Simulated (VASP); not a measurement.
# IrRu in VASP: a series of runs

Runs on IrRu. Level: PBEsol. Tasks: single point.

All numbers are computed with VASP 6.6.1; they aren't measurements. Logs are shortened: lines on timing, memory, paths and dates and some standing lists are left out, and cuts for length are marked.

## (1) The cell of the first run

The structure is hexagonal, space group P-6m2 (No. 187). The conventional cell has a = 2.725 Å, b = 2.725 Å, c = 4.331 Å, α = 90.00°, β = 90.00°, γ = 120.00°. Within 3.5 Å of Ru (site symmetry -6m2) lie 6 Ir at 2.68 Å and 6 Ru at 2.72 Å. Ir (site symmetry -6m2) has 6 Ru at 2.68 Å and 6 Ir at 2.72 Å within 3.5 Å.

## (2) Single point, PBEsol

File INCAR:

```
PREC = Accurate
ENCUT = 520
EDIFF = 1E-6
ISMEAR = 0
SIGMA = 0.1
LREAL = F
LASPH = T
NELM = 80
ALGO = Normal
ISIF = 2
LWAVE = F
LCHARG = T
GGA = PS
LELF = T
LVHAR = T
NBANDS = 18
```

File KPOINTS:

```
Automatic mesh
0
Gamma
  18 18 10
```

File POSCAR:

```
IrRu
1.0
    2.7249110840      0.0000000000      0.0000000000
   -1.3624555420      2.3598422218      0.0000000000
    0.0000000000      0.0000000000      4.3306976446
Ru Ir
1 1
Direct
    0.6666666700      0.3333333300      0.0000000000
    0.0000000000      0.0000000000      0.5000000000
```

Potentials or basis: VASP PAW PBE potentials, release 64 (Ru_pv, Ir).

Run with:

```sh
$ cat potpaw_PBE.64/Ru_pv/POTCAR potpaw_PBE.64/Ir/POTCAR > POTCAR
$ mpirun -np 1 vasp_std > vasp.out
```

OUTCAR:

```text
PREC = Accurate
   ENCUT = 520
   EDIFF = 1E-6
   ISMEAR = 0
   LREAL = F
   LASPH = T
   NELM = 80
   ISIF = 2
   GGA = PS

 ion  position               nearest neighbor table
   1  0.667  0.333  0.000-   2 2.68   2 2.68   2 2.68   2 2.68   2 2.68   2 2.68
   2  0.000  0.000  0.500-   1 2.68   1 2.68   1 2.68   1 2.68   1 2.68   1 2.68

  LATTYP: Found a hexagonal cell.
 ALAT       =     2.7249110840
 C/A-ratio  =     1.5892987004

  Lattice vectors:

 A1 = (   2.7249110840,   0.0000000000,   0.0000000000)
 A2 = (  -1.3624555420,   2.3598422218,   0.0000000000)
 A3 = (   0.0000000000,   0.0000000000,   4.3306976446)

Analysis of symmetry for initial positions (statically):
=====================================================================
 Subroutine PRICEL returns:
 Original cell was already a primitive cell.

 Routine SETGRP: Setting up the symmetry group for a
 hexagonal supercell.

 Subroutine GETGRP returns: Found 12 space group operations
 (whereof 12 operations were pure point group operations)
 out of a pool of 24 trial point group operations.

The static configuration has the point symmetry D_3h.

Analysis of symmetry for dynamics (positions and initial velocities):
=====================================================================
 Subroutine PRICEL returns:
 Original cell was already a primitive cell.

 Routine SETGRP: Setting up the symmetry group for a
 hexagonal supercell.

 Subroutine GETGRP returns: Found 12 space group operations
 (whereof 12 operations were pure point group operations)
 out of a pool of 24 trial point group operations.

The dynamic configuration has the point symmetry D_3h.

 Subroutine INISYM returns: Found 12 space group operations
 (whereof 12 operations are pure point group operations),
 and found     1 'primitive' translations

----------------------------------------------------------------------------------------

                                     Primitive cell

  volume of cell :      27.8479

  direct lattice vectors                    reciprocal lattice vectors
     2.724911084  0.000000000  0.000000000     0.366984452  0.211878572  0.000000000
    -1.362455542  2.359842222  0.000000000     0.000000000  0.423757144  0.000000000
     0.000000000  0.000000000  4.330697645     0.000000000  0.000000000  0.230909678

  length of vectors
     2.724911084  2.724911084  4.330697645     0.423757144  0.423757144  0.230909678

  position of ions in fractional coordinates (direct lattice)
     0.666666670  0.333333330  0.000000000
     0.000000000  0.000000000  0.500000000

  ion indices of the primitive-cell ions
   primitive index   ion index
                 1           1
                 2           2

----------------------------------------------------------------------------------------

 KPOINTS: Automatic mesh

Automatic generation of k-mesh.
 Grid dimensions read from file:
 generate k-points for:   18   18   10

 Generating k-lattice:

  Cartesian coordinates                     Fractional coordinates (reciprocal lattice)
     0.020388025  0.011771032  0.000000000     0.055555556  0.000000000  0.000000000
     0.000000000  0.023542064  0.000000000     0.000000000  0.055555556  0.000000000
     0.000000000  0.000000000  0.023090968     0.000000000  0.000000000  0.100000000

  Length of vectors
     0.023542064  0.023542064  0.023090968

  Shift w.r.t. Gamma in fractional coordinates (k-lattice)
     0.000000000  0.000000000  0.000000000

 Subroutine IBZKPT returns following result:
 ===========================================

 Found    222 irreducible k-points:

 Following reciprocal coordinates:
            Coordinates               Weight
  0.000000  0.000000  0.000000      1.000000
  0.055556  0.000000  0.000000      6.000000
  0.111111  0.000000  0.000000      6.000000
  0.166667  0.000000  0.000000      6.000000
  0.222222  0.000000  0.000000      6.000000
  0.277778  0.000000  0.000000      6.000000
[... 16 lines left out ...]
  0.333333  0.111111  0.000000     12.000000
  0.388889  0.111111  0.000000     12.000000
 [... further k-points ...]
   k-points           NKPTS =    222   k-points in BZ     NKDIM =    222   number of bands    NBANDS=     18
   number of dos      NEDOS =    301   number of ions     NIONS =      2
   total plane-waves  NPLWV =  12800
   dimension x,y,z NGX =    20 NGY =   20 NGZ =   32
   dimension x,y,z NGXF=    40 NGYF=   40 NGZF=   64
   ions per type =               1   1
   NGX,Y,Z   is equivalent  to a cutoff of  12.20, 12.20, 12.28 a.u.
   NGXF,Y,Z  is equivalent  to a cutoff of  24.40, 24.40, 24.57 a.u.
 SYSTEM =  unknown system
   PREC   = accura    normal or accurate (medium, high low for compatibility)
   ISTART =      0    job   : 0-new  1-cont  2-samecut
   ICHARG =      2    charge: 1-file 2-atom 10-const
   ISPIN  =      1    spin polarized calculation?
   LNONCOLLINEAR =      F non collinear calculations
   LSORBIT =      F    spin-orbit coupling
[... 91 lines left out ...]
     17      21.6698      0.00000
     18      26.7100      0.00000

 k-point     4 :       0.1667    0.0000    0.0000
  band No.  band energies     occupation
      1     -31.7375      2.00000
      2     -31.4493      2.00000
      3     -31.3125      2.00000
      4       2.4354      2.00000
      5       5.0924      2.00000
      6       7.0745      2.00000
[... 10 lines left out ...]
     17      21.6693      0.00000
     18      26.9603      0.00000

 k-point     5 :       0.2222    0.0000    0.0000
  band No.  band energies     occupation
      1     -31.7232      2.00000
      2     -31.5639      2.00000
      3     -31.3396      2.00000
      4       3.1057      2.00000
      5       5.3370      2.00000
      6       6.9262      2.00000
[... 10 lines left out ...]
     17      21.6685      0.00000
     18      25.7517      0.00000

 k-point     6 :       0.2778    0.0000    0.0000
  band No.  band energies     occupation
      1     -31.7080      2.00000
      2     -31.6844      2.00000
      3     -31.3682      2.00000
      4       3.7517      2.00000
      5       5.3503      2.00000
      6       6.5185      2.00000
[... 10 lines left out ...]
     17      21.6675      0.00000
     18      23.8165      0.00000

 k-point     7 :       0.3333    0.0000    0.0000
  band No.  band energies     occupation
      1     -31.7962      2.00000
      2     -31.6936      2.00000
      3     -31.3950      2.00000
      4       4.1545      2.00000
      5       5.2929      2.00000
      6       5.9381      2.00000
[... 10 lines left out ...]
     17      21.6544      0.00000
     18      21.7836      0.00000

 k-point     8 :       0.3889    0.0000    0.0000
  band No.  band energies     occupation
      1     -31.8863      2.00000
      2     -31.6818      2.00000
      3     -31.4168      2.00000
      4       4.2332      2.00000
      5       5.3032      2.00000
      6       5.5126      2.00000
[... 10 lines left out ...]
     17      21.3007      0.00000
     18      21.6675      0.00000
[... 229 lines left out ...]
     17      21.6690      0.00000
     18      27.0246      0.00000

 k-point    20 :       0.1667    0.1111    0.0000
  band No.  band energies     occupation
      1     -31.7176      2.00000
      2     -31.5929      2.00000
      3     -31.3660      2.00000
      4       3.4250      2.00000
      5       5.5860      2.00000
      6       6.5713      2.00000
[... 10 lines left out ...]
     17      21.6683      0.00000
     18      25.7140      0.00000

 k-point    21 :       0.2222    0.1111    0.0000
  band No.  band energies     occupation
      1     -31.7033      2.00000
      2     -31.6967      2.00000
      3     -31.4022      2.00000
      4       4.0998      2.00000
      5       5.6148      2.00000
      6       6.4188      2.00000
[... 10 lines left out ...]
     17      21.6674      0.00000
     18      23.6834      0.00000

 k-point    22 :       0.2778    0.1111    0.0000
  band No.  band energies     occupation
      1     -31.7931      2.00000
      2     -31.6897      2.00000
      3     -31.4363      2.00000
      4       4.5485      2.00000
      5       5.5254      2.00000
      6       5.8916      2.00000
[... 10 lines left out ...]
     17      21.5976      0.00000
     18      21.6839      0.00000

 k-point    23 :       0.3333    0.1111    0.0000
  band No.  band energies     occupation
      1     -31.8709      2.00000
      2     -31.6786      2.00000
      3     -31.4640      2.00000
      4       4.6288      2.00000
      5       5.5005      2.00000
      6       5.5406      2.00000
[... 10 lines left out ...]
     17      21.6668      0.00000
     18      21.8218      0.00000

 k-point    24 :       0.3889    0.1111    0.0000
  band No.  band energies     occupation
      1     -31.9214      2.00000
      2     -31.6714      2.00000
      3     -31.4821      2.00000
      4       4.5657      2.00000
      5       5.2605      2.00000
      6       5.5671      2.00000
[... 10 lines left out ...]
     17      21.6628      0.00000
     18      22.4860      0.00000

 [... further k-points ...]

------------------------ aborting loop because EDIFF is reached ----------------------------------------

  FORCE on cell =-STRESS in cart. coord.  units (eV):
  Direction    XX          YY          ZZ          XY          YZ          ZX
  --------------------------------------------------------------------------------------
  -------------------------------------------------------------------------------------
  Total       -1.0128748     -1.0128748     -0.8900979      0.0000000      0.0000000      0.0000000
  in kB      -58.2737794    -58.2737794    -51.2100519      0.0000000      0.0000000      0.0000000
  external PRESSURE =     -55.9192036 kB  Pullay stress =       0.0000000 kB

 VOLUME and BASIS-vectors are now :
 -----------------------------------------------------------------------------
  energy-cutoff  :      520.00
  volume of cell :       27.85
      direct lattice vectors                 reciprocal lattice vectors
     2.724911084  0.000000000  0.000000000     0.366984452  0.211878572  0.000000000
    -1.362455542  2.359842222  0.000000000     0.000000000  0.423757144  0.000000000
     0.000000000  0.000000000  4.330697645     0.000000000  0.000000000  0.230909678

 POSITION                                       TOTAL-FORCE (eV/Angst)
 -----------------------------------------------------------------------------------
      1.36246      0.78661      0.00000        -0.000000     -0.000000      0.000000
      0.00000      0.00000      2.16535         0.000000      0.000000      0.000000
 -----------------------------------------------------------------------------------
    total drift:                               -0.000012      0.000007      0.000000

  FREE ENERGIE OF THE ION-ELECTRON SYSTEM (eV)
  ---------------------------------------------------
  free  energy   TOTEN  =       -20.0484381243 eV

  energy  without entropy=      -20.0362531851  energy(sigma->0) =      -20.04234565
```

It took 75 s on 1 thread of Intel Xeon Platinum 8259CL at 2.50GHz (Skylake/Cascade Lake), shared host; peak memory 0.23 GiB.

Results:

```
Free energy            : -20.0484 eV
Pressure               : -5.6 GPa
Band gap on the k mesh : zero (an odd number of electrons rules out a gap without spin polarisation)
```

Stress tensor (GPa, compression positive):
```
-5.83  0.00  0.00
 0.00 -5.83  0.00
 0.00  0.00 -5.12
```

Levels at points of the mesh, in eV from the Fermi level:
```
           k point  band 9  band 10  band 11  band 12  band 13  band 14
(0.00, 0.00, 0.00)   -2.35    -2.35    -2.09    -2.09     0.13     0.65
(0.50, 0.00, 0.00)   -2.80    -2.28     0.82     1.39     1.44     3.30
(0.00, 0.00, 0.50)   -3.33    -3.16    -3.16    -0.18    -0.18     0.10
(0.50, 0.00, 0.50)   -1.41    -0.64    -0.14     0.96     1.39     2.25
```

Caveat: the cell stands under tension; the PAW data sets were made with another functional, which shifts forces and pressure a little; spin-orbit coupling is left out, which moves the levels of the heavy elements.

## (3) Single point, PBEsol

File INCAR:

```
PREC     = Accurate       # precision mode
ENCUT    = 520            # plane-wave cutoff, eV
EDIFF    = 1E-6           # SCF threshold, eV
ISMEAR   = 0              # smearing method
SIGMA    = 0.1            # smearing width, eV
LREAL    = False          # projectors in reciprocal space
LASPH    = True           # aspherical terms in the spheres
NELM     = 100            # most SCF steps
ALGO     = Fast           # electronic algorithm
ISIF     = 2              # what is computed and relaxed
LWAVE    = False          # write WAVECAR
LCHARG   = False          # write CHGCAR
GGA      = PS             # functional
NBANDS   = 18             # bands
```

KPOINTS is that of step 2.

Changes to POSCAR since step 2:

```diff
@@ -8,3 +8,3 @@
 Direct
-    0.6666666700      0.3333333300      0.0000000000
+    0.6666666667      0.3333333333      0.0000000000
     0.0000000000      0.0000000000      0.5000000000
```

Potentials or basis: VASP PAW PBE potentials, release 64 (Ru_pv, Ir).

Run with:

```sh
$ cat potpaw_PBE.64/Ru_pv/POTCAR potpaw_PBE.64/Ir/POTCAR > POTCAR
$ mpirun -np 1 vasp_std > vasp.out
```

It took 87 s on 1 thread of Intel Xeon Platinum 8259CL at 2.50GHz (Skylake/Cascade Lake), shared host; peak memory 0.23 GiB.

The run converged. Its results:

```
Free energy            : -20.0484 eV
Pressure               : -5.5 GPa
Band gap on the k mesh : zero (an odd number of electrons rules out a gap without spin polarisation)
```

Stress tensor (GPa, compression positive):
```
-5.78  0.00  0.00
 0.00 -5.78  0.00
 0.00  0.00 -5.05
```

Levels at points of the mesh, in eV from the Fermi level:
| k point | band 8 | band 9 | band 10 | band 11 | band 12 | band 13 | band 14 | band 15 |
| --- | --- | --- | --- | --- | --- | --- | --- | --- |
| (0.00, 0.00, 0.00) | -3.15 | -2.35 | -2.35 | -2.09 | -2.09 | 0.13 | 0.65 | 0.65 |
| (0.50, 0.00, 0.00) | -2.84 | -2.80 | -2.28 | 0.82 | 1.39 | 1.44 | 3.30 | 4.96 |
| (0.00, 0.00, 0.50) | -3.90 | -3.33 | -3.16 | -3.16 | -0.18 | -0.18 | 0.10 | 0.10 |
| (0.50, 0.00, 0.50) | -2.08 | -1.41 | -0.64 | -0.14 | 0.96 | 1.39 | 2.25 | 2.83 |

Caveat: the cell stands under tension; the PAW data sets were made with another functional, which shifts forces and pressure a little; spin-orbit coupling is left out, which moves the levels of the heavy elements.

## (4) Single point, PBEsol (atoms moved at random and the cell strained at random)

File INCAR:

```
PREC = Accurate
ENCUT = 520
EDIFF = 1E-6
ISMEAR = 0
SIGMA = 0.1
LREAL = F
LASPH = T
NELM = 100
ALGO = Fast
ISIF = 2
LWAVE = F
LCHARG = F
GGA = PS
NBANDS = 18
```

File KPOINTS:

```
Automatic mesh
0
Gamma
  12 12 8
```

File POSCAR:

```
IrRu
1.0
    2.7036869944      0.0016659718      0.0352617684
   -1.3504007233      2.3756735075     -0.0001665495
    0.0560414826      0.0320499195      4.2393109671
Ru Ir
1 1
Direct
    0.6412724526      0.2630706951     -0.0114318956
   -0.0187795121     -0.0525633801      0.4676473334
```

Run with:

```sh
$ cat potpaw_PBE.64/Ru_pv/POTCAR potpaw_PBE.64/Ir/POTCAR > POTCAR
$ mpirun -np 1 vasp_std > vasp.out
```

Wall time 4 min (1 thread of Intel Xeon Platinum 8259CL at 2.50GHz (Skylake/Cascade Lake), shared host); peak memory 0.38 GiB.

It converged, with:

```
Free energy            : -19.9390 eV
Pressure               : 5.4 GPa
Largest force          : 1.580 eV/Å
Band gap on the k mesh : zero (an odd number of electrons rules out a gap without spin polarisation)
```

Forces in eV/Å, atoms in the order of the input:
```
Ru   0.096  0.428 -1.518
Ir  -0.096 -0.428  1.518
```

Stress tensor (GPa, compression positive):
```
 4.44  0.52 -4.81
 0.52 -3.50 -3.03
-4.81 -3.03 15.19
```

Levels at points of the mesh, in eV from the Fermi level:
| k point | band 8 | band 9 | band 10 | band 11 | band 12 | band 13 | band 14 | band 15 |
| --- | --- | --- | --- | --- | --- | --- | --- | --- |
| (0.00, 0.00, 0.00) | -3.15 | -2.79 | -2.61 | -2.12 | -2.02 | 0.41 | 0.46 | 0.88 |
| (0.50, 0.00, 0.00) | -2.96 | -2.86 | -2.18 | 0.67 | 1.40 | 1.52 | 3.43 | 4.98 |
| (0.00, 0.50, 0.00) | -2.90 | -2.68 | -2.22 | 0.69 | 1.28 | 1.65 | 3.13 | 5.02 |
| (0.50, 0.50, 0.00) | -3.01 | -2.92 | -2.13 | 0.69 | 1.35 | 1.57 | 3.44 | 5.00 |
| (0.00, 0.00, 0.50) | -3.98 | -3.57 | -3.29 | -3.10 | -0.40 | -0.13 | 0.12 | 0.37 |
| (0.50, 0.00, 0.50) | -2.42 | -1.44 | -0.67 | -0.06 | 0.83 | 1.37 | 2.21 | 2.88 |
| (0.00, 0.50, 0.50) | -2.44 | -1.29 | -0.87 | -0.35 | 0.86 | 1.30 | 2.20 | 3.11 |
| (0.50, 0.50, 0.50) | -2.47 | -1.40 | -0.56 | -0.05 | 0.88 | 1.33 | 2.10 | 2.96 |

Caveat: the cell differs from its parent crystal (atoms moved at random and the cell strained at random); the cell stands under pressure; the PAW data sets were made with another functional, which shifts forces and pressure a little; spin-orbit coupling is left out, which moves the levels of the heavy elements.

## (5) Single point, PBEsol

This run uses another cell than the first one, of 13.62 Å³/atom.

File INCAR:

```
SYSTEM = IrRu
PREC     = Accurate       ! precision mode
ENCUT    = 520            ! plane-wave cutoff, eV
EDIFF    = 1E-7           ! SCF threshold, eV
ISMEAR   = 0              ! smearing method
SIGMA    = 0.1            ! smearing width, eV
LREAL    = .FALSE.        ! projectors in reciprocal space
LASPH    = .TRUE.         ! aspherical terms in the spheres
NELM     = 80             ! most SCF steps
ALGO     = Fast           ! electronic algorithm
ISIF     = 2              ! what is computed and relaxed
LWAVE    = .FALSE.        ! write WAVECAR
LCHARG   = .TRUE.         ! write CHGCAR
GGA      = PS             ! functional
LELF     = .TRUE.         ! ELF
LVHAR    = .TRUE.       
NBANDS   = 18             ! bands
```

File KPOINTS:

```
Automatic mesh
0
G
  12 12 8
  0 0 0
```

POSCAR is that of step 4.

Run with:

```sh
$ cat potpaw_PBE.64/Ru_pv/POTCAR potpaw_PBE.64/Ir/POTCAR > POTCAR
$ mpirun -np 1 vasp_std > vasp.out
```

It took 4.5 min on 1 thread of Intel Xeon Platinum 8259CL at 2.50GHz (Skylake/Cascade Lake), shared host; peak memory 0.39 GiB.

It converged, with:

```yaml
Free_energy: -19.9390 eV
Pressure: 5.4 GPa
Largest_force: 1.580 eV/Å
Band_gap_on_the_k_mesh: zero (an odd number of electrons rules out a gap without spin polarisation)
```

Forces on the atoms (eV/Å):
```
Ru   0.096  0.428 -1.518
Ir  -0.096 -0.428  1.518
```

Stress tensor (GPa, compression positive):
```
 4.45  0.52 -4.81
 0.52 -3.49 -3.03
-4.81 -3.03 15.20
```

Levels at points of the mesh, in eV from the Fermi level:
```tsv
k point	band 8	band 9	band 10	band 11	band 12	band 13	band 14	band 15
(0.00, 0.00, 0.00)	-3.15	-2.79	-2.61	-2.12	-2.02	0.41	0.46	0.88
(0.50, 0.00, 0.00)	-2.96	-2.86	-2.18	0.67	1.40	1.52	3.43	4.98
(0.00, 0.50, 0.00)	-2.90	-2.68	-2.22	0.69	1.28	1.65	3.13	5.02
(0.50, 0.50, 0.00)	-3.01	-2.92	-2.13	0.69	1.35	1.57	3.44	5.00
(0.00, 0.00, 0.50)	-3.98	-3.57	-3.29	-3.10	-0.40	-0.13	0.12	0.37
(0.50, 0.00, 0.50)	-2.42	-1.44	-0.67	-0.06	0.83	1.37	2.21	2.88
(0.00, 0.50, 0.50)	-2.44	-1.29	-0.87	-0.35	0.86	1.30	2.20	3.11
(0.50, 0.50, 0.50)	-2.47	-1.40	-0.56	-0.05	0.88	1.33	2.10	2.96
```

Caveat: the cell stands under pressure; the PAW data sets were made with another functional, which shifts forces and pressure a little; spin-orbit coupling is left out, which moves the levels of the heavy elements.
